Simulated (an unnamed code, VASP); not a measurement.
# MoSe2: VASP beside the unnamed code, part 2 of 2

Aim: how closely do two programs agree when they are given the same cell, functional and k mesh?

VASP 6.6.1 and the unnamed code.

So far: Starting point; VASP: band structure, PBE-EpsX.

The database entry behind the starting cell has ideal inner coordinates that were not refined, so it need not match the best structure at ambient conditions.

### 3. The unnamed code: band structure, PBE-EpsX

Level of this step: the unnamed code beside VASP: Kohn-Sham DFT, plane waves, PBE-EpsX (unnamed code).

The unnamed code runs on its default PAW (the set named soft_2) files.

The same cell, functional, mesh and smearing now go to the unnamed code, which takes its cutoff from its data sets.

Input file input.yaml:

```yaml
crystal:
  lattice:
    - [3.288, 0.0, 0.0]
    - [-1.644, 2.8474915276, 0.0]
    - [0.0, 0.0, 12.9]
  atoms:
    - { symbol: Mo, position: [0.3333333333, 0.6666666667, 0.25] }
    - { symbol: Mo, position: [0.6666666667, 0.3333333333, 0.75] }
    - { symbol: Se, position: [0.3333333333, 0.6666666667, 0.625] }
    - { symbol: Se, position: [0.6666666667, 0.3333333333, 0.125] }
    - { symbol: Se, position: [0.3333333333, 0.6666666667, 0.875] }
    - { symbol: Se, position: [0.6666666667, 0.3333333333, 0.375] }
hamiltonian:
  xc: { exchange: pbe, correlation: pbe, exx: { coeff: 0.075 } }
  pseudopotentials: { kind: paw }
kpoints:
  mp_grid: { grid: [5, 5, 1] }
  band_path:
    path:
      - [0.0, 0.0, 0.0]
      - [0.4, 0.0, 0.0]
      - [0.4, 0.2, 0.0]
      - [0.33333, 0.33333, 0.0]
      - [0.2, 0.2, 0.0]
      - [0.0, 0.0, 0.1]
      - [0.0, 0.0, 0.5]
      - [0.4, 0.0, 0.5]
      - [0.4, 0.2, 0.5]
      - [0.2, 0.2, 0.5]
      - [0.5, 0.0, 0.4]
      - [0.33333, 0.33333, 0.0]
      - [0.33333, 0.33333, 0.5]
    npoints: 1
scf:
  occupations: { method: gaussian, width: 0.02 }
  n_extra_bands: 9
output:
  forces: true
  stress: true
  eigenvalues: true
```

Command:

```bash
$ dft run input.yaml --threads 4 --pin off --max-ram 9216MiB --backend cpu --events-out ev --progress --plain --runs-dir out
```

Numbers of over 12 decimals in the logs are rounded to 6 here.

Output:

```text
Warning: output.stress: scf.convergence.dr2_threshold = 1e-7 eV (the SCF's general default) is looser than the 6e-10 eV advised for a printed stress (1e-10 eV for each atom of the cell: 6). What an SCF threshold leaves in a stress goes as its square root, and in the free energy as the threshold itself, and one threshold admits the most on a small cell: [figures from the program's tests cut] Set scf.convergence.dr2_threshold to 6e-10 eV or tighter. The threshold is an SCF's pass mark: one that does not reach it within its budget of iterations ends unconverged, or closes short of it on a stop that the run arms, and scf.convergence.dr2_threshold's page says what that costs each kind of run
Warning: output.stress: scf.exx.energy_threshold = 1e-6 eV is looser than the 6e-8 eV advised for a stress under a hybrid functional (1e-8 eV for each atom of the cell: 6). Every SCF of the exchange loop can meet its threshold on dr2 while the loop round them stops early: no threshold on dr2 bounds what that leaves in the stress. Set scf.exx.energy_threshold to 6e-8 eV or tighter. The threshold is the loop's pass mark: a loop that does not reach it within its budget of cycles ends unconverged, and scf.exx.energy_threshold's page has the law
scf.n_extra_bands = 9 over 46 filled bands (N_el = 92.0): the run solves 55 bands
Engine: dft, aarch64-unknown-linux-gnu
Pseudopotentials: kind: paw
Pseudopotential: Mo, paw, valence charge 14, recommended cutoff 420 eV (normal), Mo.paw
Pseudopotential: Se, paw, valence charge 16, recommended cutoff 420 eV (normal), Se.paw
Functional definition: unnamed
  parameter a_1 = 0.075
  exchange = (1 - a_1)*pbe_x + a_1*exact_x
  correlation = pbe_c
Crystal: 6 atoms, lattice volume = 120.777 Å³
Basis set: ecut = 420 eV, 2395 PW (Γ), exchange–correlation on 48×48×180 points (8 copies of the dense FFT grid, shifted against one another)
Bands: 55, of which v1, the nominal top of the filled ones, is band 46 counted from 1 (45 counted from 0)
Symmetry: 24 space group operations
Space group: P63/mmc (ITA 194), of the structure as read, at distance tolerance 4.9e-5 Å
k-points: 5 of 25
Non-local potential: Mo, projectors of the file, l = 0: 3, l = 1: 2, l = 2: 2, l = 3: 1
Non-local potential: Se, projectors of the file, l = 0: 2, l = 1: 2, l = 2: 3, l = 3: 1
PAW form: soft (Blöchl's): semilocal exchange-correlation on the pseudo side does not see the compensation charge
PAW frozen core: Mo, regenerated for the run's functional, and the local potential with it (the file was generated under x = pbe(κ = 0.804, μ = 0.219515), c = pbe(β = 0.066725))
PAW frozen core: Se, regenerated for the run's functional, and the local potential with it (the file was generated under x = pbe(κ = 0.804, μ = 0.219515), c = pbe(β = 0.066725))
PAW one-centre angular grid: Mo, 590 points (default); XC on 64 Gauss nodes
PAW one-centre angular grid: Se, 590 points (default); XC on 64 Gauss nodes
Initial density: superposition of atomic densities (neutral atoms: chi_scale 0, normalization atom), corrected by the library's trained network
Initial wavefunctions: pseudopotential atomic-orbital guess
Functional: x = pbe(κ = 0.804, μ = 0.219515), c = pbe(β = 0.066725), warm-up for x = 0.925 pbe(κ = 0.804, μ = 0.219515) + 0.075 exact, c = pbe(β = 0.066725)
SCF iter   1: F=—  HF=-31792.172167 eV  |F-HF|=—  |Δ(HF+E_count)|=         —  Δρ=4.98e-3  dr2=9.50e-3  ethr=1.77e-3  ⟨swp⟩=6.2  Hψ=1050  notcnv=0
preconditioner: auto → none  [insulator: Δε(μ)=0.886 eV  Ē_g=8.414 eV  σ=0.020 eV  W_gap=1.00  n_scr=40 (ndim 8)  ℏωp=20.3 eV  f_vac=0.059  D(μ)=0.00/eV (n_scr^D=0)]
SCF iter   2: F=—  HF=-31792.183472 eV  |F-HF|=—  |Δ(HF+E_count)|=   1.13e-2  Δρ=3.25e-3  dr2=1.90e-2  ethr=1.03e-5  ⟨swp⟩=4.4  Hψ=727  notcnv=0
SCF iter   3: F=—  HF=-31792.184763 eV  |F-HF|=—  |Δ(HF+E_count)|=   1.29e-3  Δρ=2.69e-3  dr2=1.63e-2  ethr=1.03e-5  ⟨swp⟩=4.0  Hψ=679  notcnv=0
SCF iter   4: F=—  HF=-31792.184200 eV  |F-HF|=—  |Δ(HF+E_count)|=   5.63e-4  Δρ=1.07e-3  dr2=1.27e-3  ethr=1.03e-5  ⟨swp⟩=3.0  Hψ=575  notcnv=0
iter 5 solved again at ethr=1.26e-8 eV; its pass at ethr=1.39e-6 eV (dr2=1.16e-5 eV) is discarded
SCF iter   5: F=-31792.184584 eV  HF=-31792.184578 eV  |F-HF|=6.18e-6  |Δ(HF+E_count)|=   3.77e-4  Δρ=1.33e-4  dr2=8.83e-6  ethr=1.26e-8  ⟨swp⟩=4.4  Hψ=1251  notcnv=0
eigensolver tolerance schedule: the retry pair's looser diagonalisation over-reported the residual by 0.32 of it (diagonalisation noise at 0.32 of the residual, at the tolerance the schedule requests for it); recorded, not acted on — ethr = c·dr2/N_el stays at c = 1.0e-1
SCF 1 stopped early in 5 iterations: F = -31792.184584 eV  dr2 = 8.83e-6
  greatest PAW one-centre occupation: 1.000 electrons in one spin orbital (limit 2), on the Se atom at site 5 (counted from 0), in its partial waves of l = 2
Initial density: handed on by an earlier stage of this run
Initial wavefunctions: those handed on with the density
Functional: x = 0.925 pbe(κ = 0.804, μ = 0.219515) + 0.075 exact, c = pbe(β = 0.066725)
Frozen-core exchange: fock
SCF iter   1: F=—  HF=-31794.838349 eV  |F-HF|=—  |Δ(HF+E_count)|=         —  Δρ=4.29e-3  dr2=5.12e-2  ethr=9.60e-8  ⟨swp⟩=7.0  Hψ=1251  notcnv=0
preconditioner: auto → none  [insulator: Δε(μ)=1.213 eV  Ē_g=9.055 eV  σ=0.020 eV  W_gap=1.00  n_scr=40 (ndim 8)  ℏωp=20.3 eV  f_vac=0.061  D(μ)=0.00/eV (n_scr^D=0)]
SCF iter   2: F=—  HF=-31794.861560 eV  |F-HF|=—  |Δ(HF+E_count)|=   2.32e-2  Δρ=7.66e-3  dr2=2.30e-1  ethr=9.60e-8  ⟨swp⟩=5.0  Hψ=1132  notcnv=0  recentre
SCF iter   3: F=—  HF=-31794.829954 eV  |F-HF|=—  |Δ(HF+E_count)|=   3.16e-2  Δρ=1.39e-3  dr2=3.31e-3  ethr=9.60e-8  ⟨swp⟩=5.0  Hψ=1112  notcnv=0
SCF iter   4: F=—  HF=-31794.830013 eV  |F-HF|=—  |Δ(HF+E_count)|=   5.90e-5  Δρ=4.13e-4  dr2=1.50e-4  ethr=9.60e-8  ⟨swp⟩=4.0  Hψ=795  notcnv=0
SCF iter   5: F=—  HF=-31794.829987 eV  |F-HF|=—  |Δ(HF+E_count)|=   2.66e-5  Δρ=1.72e-4  dr2=1.86e-5  ethr=9.60e-8  ⟨swp⟩=3.0  Hψ=549  notcnv=0
SCF iter   6: F=—  HF=-31794.830033 eV  |F-HF|=—  |Δ(HF+E_count)|=   4.61e-5  Δρ=9.53e-5  dr2=2.71e-5  ethr=1.43e-8  ⟨swp⟩=3.4  Hψ=598  notcnv=0
SCF iter   7: F=-31794.830029 eV  HF=-31794.830029 eV  |F-HF|=2.23e-9  |Δ(HF+E_count)|=   4.07e-6  Δρ=9.06e-6  dr2=3.85e-8  ethr=1.43e-8  ⟨swp⟩=3.0  Hψ=556  notcnv=0
SCF 2 converged in 7 iterations: F = -31794.830029 eV  dr2 = 3.85e-8
  Residual-converged pass: ⟨swp⟩=4.0  Hψ=760  notcnv=0  max |occ|·‖R‖ = 6.6e-6 eV (tolerance 6.7e-6 eV)  dr2=4.02e-8  dr2_onsite=8.61e-9  max |Δocc| = 0.0e0
hybrid outer 1: dexx = +9.262e-4 eV, tail = 2.37e-6 eV
Frozen-core exchange: fock
SCF iter   1: F=—  HF=-31794.830050 eV  |F-HF|=—  |Δ(HF+E_count)|=         —  Δρ=1.18e-5  dr2=6.51e-8  ethr=1.29e-8  ⟨swp⟩=6.4  Hψ=626  notcnv=0
preconditioner: auto → none  [insulator: Δε(μ)=1.219 eV  Ē_g=9.024 eV  σ=0.020 eV  W_gap=1.00  n_scr=40 (ndim 8)  ℏωp=20.3 eV  f_vac=0.061  D(μ)=0.00/eV (n_scr^D=0)]
SCF iter   2: F=—  HF=-31794.830050 eV  |F-HF|=—  |Δ(HF+E_count)|=   3.62e-8  Δρ=5.37e-6  dr2=1.96e-8  ethr=6.29e-11  ⟨swp⟩=4.0  Hψ=836  notcnv=0
SCF iter   3: F=-31794.830050 eV  HF=-31794.830050 eV  |F-HF|=6.22e-10  |Δ(HF+E_count)|=   1.76e-9  Δρ=1.33e-6  dr2=1.71e-9  ethr=1.35e-11  ⟨swp⟩=3.0  Hψ=651  notcnv=0
SCF 3 converged in 3 iterations: F = -31794.830050 eV  dr2 = 1.71e-9
  Residual-converged pass: ⟨swp⟩=3.0  Hψ=598  notcnv=0  max |occ|·‖R‖ = 7.1e-7 eV (tolerance 7.7e-7 eV)  dr2=1.74e-9  dr2_onsite=2.76e-10  max |Δocc| = 0.0e0
hybrid outer 2: dexx = +5.016e-9 eV, tail = 4.06e-9 eV, Δε = 2.62e-4 eV (about 2.15e-5 eV left of the loop's levels), ΔF = 1.32e-3 eV/Å (tail 3.99e-4)
NSCF: frozen V_eff on 13 k-points
hybrid SCF converged: 2 outer / 10 inner (+5 warm-up), last move |dexx| = 5.02e-9 eV, tail = 4.06e-9 eV
Stability not checked: this state was not tested for a lower state beside it, because the functional holds exact exchange (a hybrid, or Hartree-Fock), whose exchange loop this test does not read (fock_operator; see scf.lower_state_search)
Free energy (F): -31794.830050 eV
Frozen-core exchange: fock
Harris-Foulkes:  -31794.830050 eV  (|F-HF|=6.22e-10)
Internal energy: -31794.830050 eV  (E = F + TS)
E sigma→0 (E₀):  -31794.830050 eV
Fermi energy:    12.998539 eV
--- Per-component energies (eV) ---
  E_band       = -1716.859887
  E_kinetic    = 1363.755999
  E_local      = -12140.237406  (includes V_loc(G=0)·N_el)
  E_nonlocal   = -2097.289813
  E_hartree    = 5755.288848
  E_xc         = -733.950628
  E_vxc        = -797.921631  (∫ρ·V_xc dr)
  E_exx        = -118.586799  (= α·E_x^exact, valence–valence)
  E_paw        = -13983.856015  (= ΣΔE_a)
  E_vpaw       = 681.431236  (= ΣTr[D̂ρ^β])
  E_aug_tail   = -0.002293  (compensation charges beyond the density's cutoff)
  E_ewald      = -9838.366413
  E_core_change = -1.585531  (= ΣΔE_core)
  E_smearing   = -0.000000  (= −TS)
  E_closure    = -0.000000  (closes the sum)
  Σ components = -31794.830050   (vs F -31794.830050, Δ=0.00e0)
--- Forces (eV/Å), atoms counted from 1 ---
  atom   1  Mo     0.00000000     0.00000000     0.00000000
  atom   2  Mo    -0.00000000    -0.00000000    -0.00000000
  atom   3  Se    -0.00000000     0.00000000    -0.92979408
  atom   4  Se    -0.00000000    -0.00000000    -0.92979408
  atom   5  Se     0.00000000     0.00000000     0.92979408
  atom   6  Se     0.00000000    -0.00000000     0.92979408
  max |Σ_I F_I| component: 7.81e-18 eV/Å
--- Stress (GPa, compression-positive) ---
        4.908529       0.000000      -0.000000
       -0.000000       4.908529       0.000000
       -0.000000       0.000000      10.663216
  P = ⅓ Tr σ = 6.8268 GPa (68.268 kbar)
--- Band table (eV; the first three rows and the last of 5) ---
  k-point 0: bands = [... 42 lower, 10.4924, 11.2579, 11.4499, 12.3895, 15.1897, 15.1897, 15.2439, 15.2439, ... 5 higher]
  k-point 1: bands = [... 42 lower, 10.4068, 11.1511, 11.3046, 11.4124, 14.1297, 14.6170, 14.7371, 14.8767, ... 5 higher]
  k-point 2: bands = [... 42 lower, 10.7279, 10.7725, 10.9354, 10.9758, 14.1348, 14.2378, 14.2728, 14.7782, ... 5 higher]
  k-point 4: bands = [... 42 lower, 9.7252, 10.1235, 11.4719, 11.6592, 13.9065, 13.9881, 14.9147, 15.0306, ... 5 higher]
```

Wall time 1.9 min (4 threads of Arm Neoverse N1, shared host); peak memory 1.1 GiB.

The column dr2 measures how far the density is from self-consistency, as an energy; F and HF (Harris–Foulkes) agree once it is small.

### 4. Differences

Known differences besides the PAW data sets themselves: exact exchange at q = 0 is treated differently, which shows on coarse meshes; VASP keeps PBE cores, the unnamed code makes them for the functional; the data sets hold 92 valence electrons in the unnamed code (default PAW (the set named soft_2) files) and 52 in VASP; the cutoff is 420 eV in the unnamed code and 400 eV in VASP; VASP takes a coarser grid for exact exchange (PRECFOCK = Fast). Total energies have different zeros and are not compared.

The two programs side by side:

```csv
quantity,unnamed code,VASP,difference
gap over the path points (eV),1.194,1.177,+0.017
```

Forces (eV/Å; atoms numbered as in POSCAR):

```csv
atom,"unnamed code x, y, z","VASP x, y, z"
Mo1,"0.000, 0.000, 0.000","0.000, 0.000, 0.000"
Mo2,"0.000, 0.000, 0.000","0.000, 0.000, 0.000"
Se3,"0.000, 0.000, -0.930","0.000, 0.000, -0.967"
Se4,"0.000, 0.000, -0.930","0.000, 0.000, -0.967"
Se5,"0.000, 0.000, 0.930","0.000, 0.000, 0.967"
Se6,"0.000, 0.000, 0.930","0.000, 0.000, 0.967"
```

Levels at points of the path, from each program's valence-band top (eV; 4 filled, then empty):

```csv
k (reciprocal lattice),unnamed code,VASP
0.000 0.000 0.000,-1.90 -1.13 -0.94 0.00 2.80 2.80 2.85,-1.92 -1.15 -0.96 0.00 2.78 2.79 2.84
0.400 0.000 0.000,-1.66 -1.62 -1.45 -1.41 1.75 1.85 1.88,-1.68 -1.63 -1.47 -1.43 1.73 1.83 1.87
0.400 0.200 0.000,-2.66 -2.27 -0.92 -0.73 1.52 1.60 2.52,-2.67 -2.28 -0.94 -0.75 1.50 1.59 2.52
0.333 0.333 0.000,-2.59 -2.59 -0.66 -0.48 1.19 1.19 2.14,-2.60 -2.60 -0.68 -0.50 1.18 1.18 2.13
0.200 0.200 0.000,-1.76 -1.73 -1.33 -1.30 1.22 2.02 2.06,-1.77 -1.75 -1.35 -1.32 1.21 2.01 2.04
0.000 0.000 0.100,-1.90 -1.31 -0.79 -0.01 2.80 2.80 2.85,-1.92 -1.33 -0.81 -0.01 2.78 2.79 2.84
0.000 0.000 0.500,-1.92 -1.92 -0.21 -0.21 2.82 2.82 2.82,-1.94 -1.94 -0.22 -0.22 2.80 2.80 2.80
0.400 0.000 0.500,-1.53 -1.53 -1.50 -1.50 1.79 1.79 2.10,-1.55 -1.55 -1.51 -1.51 1.78 1.78 2.09
0.400 0.200 0.500,-2.53 -2.53 -0.82 -0.82 1.56 1.56 2.63,-2.54 -2.54 -0.84 -0.84 1.55 1.55 2.61
0.200 0.200 0.500,-1.79 -1.79 -1.32 -1.32 1.55 1.55 2.12,-1.80 -1.80 -1.33 -1.33 1.54 1.54 2.11
```

The forces differ by 17 meV/Å r.m.s., which is 3.8 % of the r.m.s. force of 0.46 eV/Å (both taken over all components). Among the levels compared (up to four filled and three empty ones at each point), filled levels agree within 22 meV and empty ones within 18 meV.

### 5. What moves the difference

The difference is large enough to ask for its cause, so further runs change the set-up of one program at a time, as the table lists.

```csv
run,r.m.s. force difference (% of the r.m.s. force)
as above,3.8
"cores kept as stored, as VASP does",4.0
The unnamed code's larger PAW set (cutoff 640 eV),3.8
norm-conserving potentials (cutoff 1170 eV),8.7
```

Wall times of the further runs, in the table's order: the unnamed code 1.9 min, the unnamed code 6.5 min and the unnamed code 6.6 min, on 4 threads of Arm Neoverse N1, shared host.

### 6. What came out

```json
{
 "r.m.s. force difference (band structure, PBE-EpsX)": "3.8 % of the r.m.s. force"
}
```

In words: The r.m.s. force difference is 3.8 % of the r.m.s. force (band structure, PBE-EpsX), beyond the 3 % picked in this series as the mark of a large difference. For band structure, PBE-EpsX: no further run halves the r.m.s. force difference (one raises it to 8.7 % of the r.m.s. force); only the unnamed code's side was varied. How closely two codes agree says nothing of how well the functional describes the real material.

[Lines on the potential files, build, host, timing and source positions are cut from VASP's logs without a mark.]

[Logs are printed without paths, hosts, clocks, repeated set-up lines and the standing remarks that a program may print on its own settings, such as how far it seeks lower states.]

[Hosts, paths, dates, database ids (printed as entryN), source tags and the programs' standing remarks are cut or masked in the printed files.]
